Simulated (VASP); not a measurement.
# BAsO4: NMR shieldings

Aim: NMR shielding tensors and field gradients of BAsO4. The cell has space group I-4. The start is a cell from a database of measured crystal structures.

Method: LDA; plane waves and PAW (As, O, B), in the first sound run; inputs show where later runs differ, in VASP 6.6.1.

The database entry behind the starting cell is an old determination (1934), so it need not match the best structure at ambient conditions.

## Step 1: The starting structure

It takes space group I-4 (No. 82, tetragonal). The conventional cell has a = 4.458 Å, b = 4.458 Å, c = 6.796 Å, α = 90.00°, β = 90.00°, γ = 90.00°. As has 4 O at 1.66 Å nearest. Nearest to O lie 1 B at 1.49 Å and 1 As at 1.66 Å. Nearest to B lie 4 O at 1.49 Å. Farther neighbours and most contacts between anions are not listed.

As a file:

```cif
data_structure
_symmetry_space_group_name_H-M 'I-4'
_symmetry_Int_Tables_number 82
_cell_length_a 4.4580
_cell_length_b 4.4580
_cell_length_c 6.7960
_cell_angle_alpha 90.000
_cell_angle_beta 90.000
_cell_angle_gamma 90.000
_cell_volume 135.06
loop_
_atom_site_label
_atom_site_type_symbol
_atom_site_symmetry_multiplicity
_atom_site_Wyckoff_symbol
_atom_site_fract_x
_atom_site_fract_y
_atom_site_fract_z
_atom_site_occupancy
As1 As 2 a 0.00000 0.00000 0.00000 1
O1 O 8 g 0.24000 0.66000 0.36000 1
B1 B 2 c 0.00000 0.50000 0.25000 1
```

## Step 2: Ground state

A ground-state run shows first whether the cell has a gap, which the response steps need; its size sets how fine their mesh has to be.

The input, INCAR:

```
SYSTEM = BAsO4
PREC = Accurate
ENCUT = 520
EDIFF = 1E-07
NELM = 100
ISMEAR = 0
SIGMA = 0.01
LREAL = .FALSE.
ALGO = Normal
GGA = CA
NBANDS = 22
LORBIT = 11
LWAVE = .FALSE.
LCHARG = .FALSE.
KPAR = 2
```

The input, POSCAR:

```
BAsO4
1.0
   -2.2290000000      2.2290000000      3.3980000000
    2.2290000000     -2.2290000000      3.3980000000
    2.2290000000      2.2290000000     -3.3980000000
As O B
1 4 1
Direct
    0.0000000000      0.0000000000      0.0000000000
    0.0200000000      0.6000000000      0.9000000000
    0.8800000000      0.9800000000      0.5800000000
    0.7000000000      0.1200000000      0.1000000000
    0.4000000000      0.3000000000      0.4200000000
    0.7500000000      0.2500000000      0.5000000000
```

The input, KPOINTS:

```
Automatic mesh
0
Gamma
6 6 6
0 0 0
```

PAW data sets: As, O and B (PBE family, release 64).

On the command line:

```sh
mpirun -np 2 vasp_std
```

What it wrote:

```text
[banner, memory and clock lines left out]
running    2 mpi-ranks, on    1 nodes
 distrk:  each k-point on    1 cores,    2 groups
 distr:  one band on    1 cores,    1 groups

 POSCAR found type information on POSCAR AsO B
 POSCAR found :  3 types and       6 ions
|                                                                             |
|               ----> ADVICE to this user running VASP <----                  |
|                                                                             |
|     You enforced a specific xc type in the INCAR file but a different       |
|     [... a line on the potential file left out ...]
|     I HOPE YOU KNOW WHAT YOU ARE DOING!                                     |
|                                                                             |

 LDA part: xc-table for (Slater(with rela. corr.)+CA(PZ))
 , standard interpolation
 POSCAR, INCAR and KPOINTS ok, starting setup
 FFT: planning ... GRIDC
 FFT: planning ... GRID_SOFT
 FFT: planning ... GRID
 WAVECAR not read
 entering main loop
       N       E                     dE             d eps       ncg     rms          rms(c)
DAV:   1     0.177522544063E+03    0.17752E+03   -0.17684E+04  1584   0.138E+03
DAV:   2    -0.403149108239E+02   -0.21784E+03   -0.20854E+03  2144   0.306E+02
DAV:   3    -0.506332783533E+02   -0.10318E+02   -0.10264E+02  2004   0.698E+01
DAV:   4    -0.507319663565E+02   -0.98688E-01   -0.98646E-01  1926   0.759E+00
DAV:   5    -0.507333402920E+02   -0.13739E-02   -0.13738E-02  1992   0.880E-01    0.156E+01
DAV:   6    -0.458401315633E+02    0.48932E+01   -0.15327E+01  1968   0.273E+01    0.595E+00
DAV:   7    -0.457275720363E+02    0.11256E+00   -0.72913E-01  2016   0.575E+00    0.308E+00
DAV:   8    -0.456541494076E+02    0.73423E-01   -0.87216E-02  1968   0.244E+00    0.400E-01
DAV:   9    -0.456511279980E+02    0.30214E-02   -0.14656E-02  1986   0.827E-01    0.171E-01
DAV:  10    -0.456509821724E+02    0.14583E-03   -0.84313E-04  1968   0.238E-01    0.853E-02
DAV:  11    -0.456509864947E+02   -0.43223E-05   -0.11716E-04  1902   0.782E-02    0.319E-02
DAV:  12    -0.456509896373E+02   -0.31425E-05   -0.13065E-05  1992   0.257E-02    0.397E-03
DAV:  13    -0.456509897480E+02   -0.11074E-06   -0.31602E-07  1762   0.467E-03    0.133E-03
DAV:  14    -0.456509897701E+02   -0.22088E-07   -0.78584E-08  1284   0.245E-03
   1 F= -.45650990E+02 E0= -.45650990E+02  d E =-.183391E-58
```

Wall time 56 s (2 MPI ranks of AMD EPYC 7R43, shared host); peak memory 0.32 GiB; 1.8 min of CPU time.

Lines that name or quote the potential files are left out of all logs, and their timing lines are given in words.

From OUTCAR (step 2):

```text
ion  position               nearest neighbor table
   1  0.000  0.000  0.000-   4 1.66   2 1.66   5 1.66   3 1.66
   2  0.020  0.600  0.900-   6 1.49   1 1.66
   3  0.880  0.980  0.580-   6 1.49   1 1.66
   4  0.700  0.120  0.100-   6 1.49   1 1.66
   5  0.400  0.300  0.420-   6 1.49   1 1.66
   6  0.750  0.250  0.500-   4 1.49   2 1.49   5 1.49   3 1.49

  LATTYP: Found a body centered tetragonal cell.
 ALAT       =     4.4580000000
 C/A-ratio  =     1.5244504262

 Subroutine GETGRP returns: Found  4 space group operations
 (whereof  4 operations were pure point group operations)

The static configuration has the point symmetry S_4 .

 Found     36 irreducible k-points:

   k-points           NKPTS =     36   k-points in BZ     NKDIM =     36   number of bands    NBANDS=     22

   dimension x,y,z NGX =    36 NGY =   36 NGZ =   36
   dimension x,y,z NGXF=    72 NGYF=   72 NGZF=   72

   ENCUT  =  520.0 eV  38.22 Ry    6.18 a.u.   8.62  8.62  8.62*2*pi/ulx,y,z

   NELECT =      32.0000    total number of electrons

 k-points in reciprocal lattice and weights: Automatic mesh
   0.00000000  0.00000000  0.00000000       0.005
   0.16666667  0.00000000  0.00000000       0.037
   0.33333333 -0.00000000  0.00000000       0.037
   0.50000000 -0.00000000  0.00000000       0.019
   0.16666667  0.16666667  0.00000000       0.037
   0.33333333  0.16666667  0.00000000       0.037
  -0.16666667 -0.33333333 -0.00000000       0.037
   0.50000000  0.16666667  0.00000000       0.037
  -0.16666667  0.50000000  0.00000000       0.037
[...]
-0.33333333 -0.33333333  0.33333333       0.009
   0.50000000  0.50000000  0.50000000       0.005

 average (electrostatic) potential at core
       1 -53.8431       2 -73.2049       3 -73.2049       4 -73.2049       5 -73.2049
       6 -31.3087

 E-fermi :   0.2429

 k-point     1 :       0.0000    0.0000    0.0000
  band No.  band energies     occupation
    ...
     12      -0.8204      2.00000
     13      -0.8204      2.00000
     14      -0.4196      2.00000
     15      -0.3142      2.00000
     16      -0.3142      2.00000
     17       5.1553      0.00000
     18       8.0417      0.00000
     19       9.9350      0.00000
     20       9.9350      0.00000
     21      10.5193      0.00000
    ...

 k-point     2 :       0.1667    0.0000    0.0000
  band No.  band energies     occupation
    ...
     12      -1.1701      2.00000
     13      -0.8053      2.00000
     14      -0.5939      2.00000
     15      -0.3802      2.00000
     16      -0.2185      2.00000
     17       5.5758      0.00000
     18       8.2883      0.00000
     19       9.5108      0.00000
     20       9.7735      0.00000
     21      10.7553      0.00000
    ...

 k-point     3 :       0.3333   -0.0000    0.0000
  band No.  band energies     occupation
    ...
     12      -1.4058      2.00000
     13      -0.9450      2.00000
     14      -0.6553      2.00000
     15      -0.3879      2.00000
     16       0.0190      2.00000
     17       6.2101      0.00000
     18       8.6522      0.00000
     19       9.1903      0.00000
     20       9.6454      0.00000
     21      11.0446      0.00000
    ...

  Total        1.5390310      1.5390310      2.1227095      0.0000000      0.0000000     -0.0000000
  in kB       36.5135818     36.5135818     50.3613827      0.0000000      0.0000000     -0.0000000
  external PRESSURE =      41.1295154 kB  Pullay stress =       0.0000000 kB

  energy-cutoff  :      520.00
  volume of cell :       67.53
      direct lattice vectors                 reciprocal lattice vectors
    -2.229000000  2.229000000  3.398000000     0.000000000  0.224315837  0.147145380
     2.229000000 -2.229000000  3.398000000     0.224315837  0.000000000  0.147145380
     2.229000000  2.229000000 -3.398000000     0.224315837  0.224315837  0.000000000

 POSITION                                       TOTAL-FORCE (eV/Angst)
 -----------------------------------------------------------------------------------
      0.00000      0.00000      0.00000         0.000000     -0.000000     -0.000000
      3.29892      0.71328     -0.95144        -1.946312      0.239799     -0.721146
      1.51572      1.06992      4.34944        -0.239799     -1.946312      0.721146
     -1.06992      1.51572      2.44656         1.946312     -0.239799     -0.721146
      0.71328      1.15908      0.95144         0.239799      1.946312      0.721146
      0.00000      2.22900      1.69900         0.000000     -0.000000     -0.000000
 -----------------------------------------------------------------------------------
    total drift:                               -0.000002     -0.000000     -0.000001

  FREE ENERGIE OF THE ION-ELECTRON SYSTEM (eV)
  ---------------------------------------------------
  free  energy   TOTEN  =       -45.6509897701 eV

  energy  without entropy=      -45.6509897701  energy(sigma->0) =      -45.65098977

 total charge
# of ion       s       p       d       tot
------------------------------------------
    1        1.085   1.547   0.491   3.123
    2        1.554   3.578   0.000   5.132
    3        1.554   3.578   0.000   5.132
    4        1.554   3.578   0.000   5.132
    5        1.554   3.578   0.000   5.132
    6        0.630   1.276   0.000   1.906
--------------------------------------------------
tot          7.930  17.138   0.491  25.559

[... 3 further parts left out ...]
```

The gap is read on the k-mesh alone, so it is an upper bound where the band edges lie off the mesh. The PAW data sets were made with PBE, though LDA sets exist; this is a small mismatch.

This step gave:

| Property | Result |
| --- | --- |
| free energy (TOTEN) | -45.65 eV |
| Fermi energy | 0.2429 eV |
| pressure | 4.113 GPa |
| gap on the k-mesh | 5.025 eV |
| least direct gap on the k-mesh | 5.470 eV |

The cell has a gap of 5.02 eV on this mesh and a pressure of +4.1 GPa, which holds the misfit of the given cell and coordinates with this functional, and any error of cutoff, mesh and data sets. Spin-orbit coupling is left out, which can shift or reorder these edges. Forces of up to 2.1 eV/Å remain in these settings, which points to faulty coordinates in the entry.

(Continued in part 2 of 3.)

[Lines on the potential files, build, host, timing and source positions are cut from VASP's logs without a mark.]

[Logs are printed without paths, hosts, clocks, repeated set-up lines and the standing remarks that a program may print on its own settings, such as how far it seeks lower states.]

[Hosts, paths, dates, database ids (printed as entryN), source tags and the programs' standing remarks are cut or masked in the printed files.]
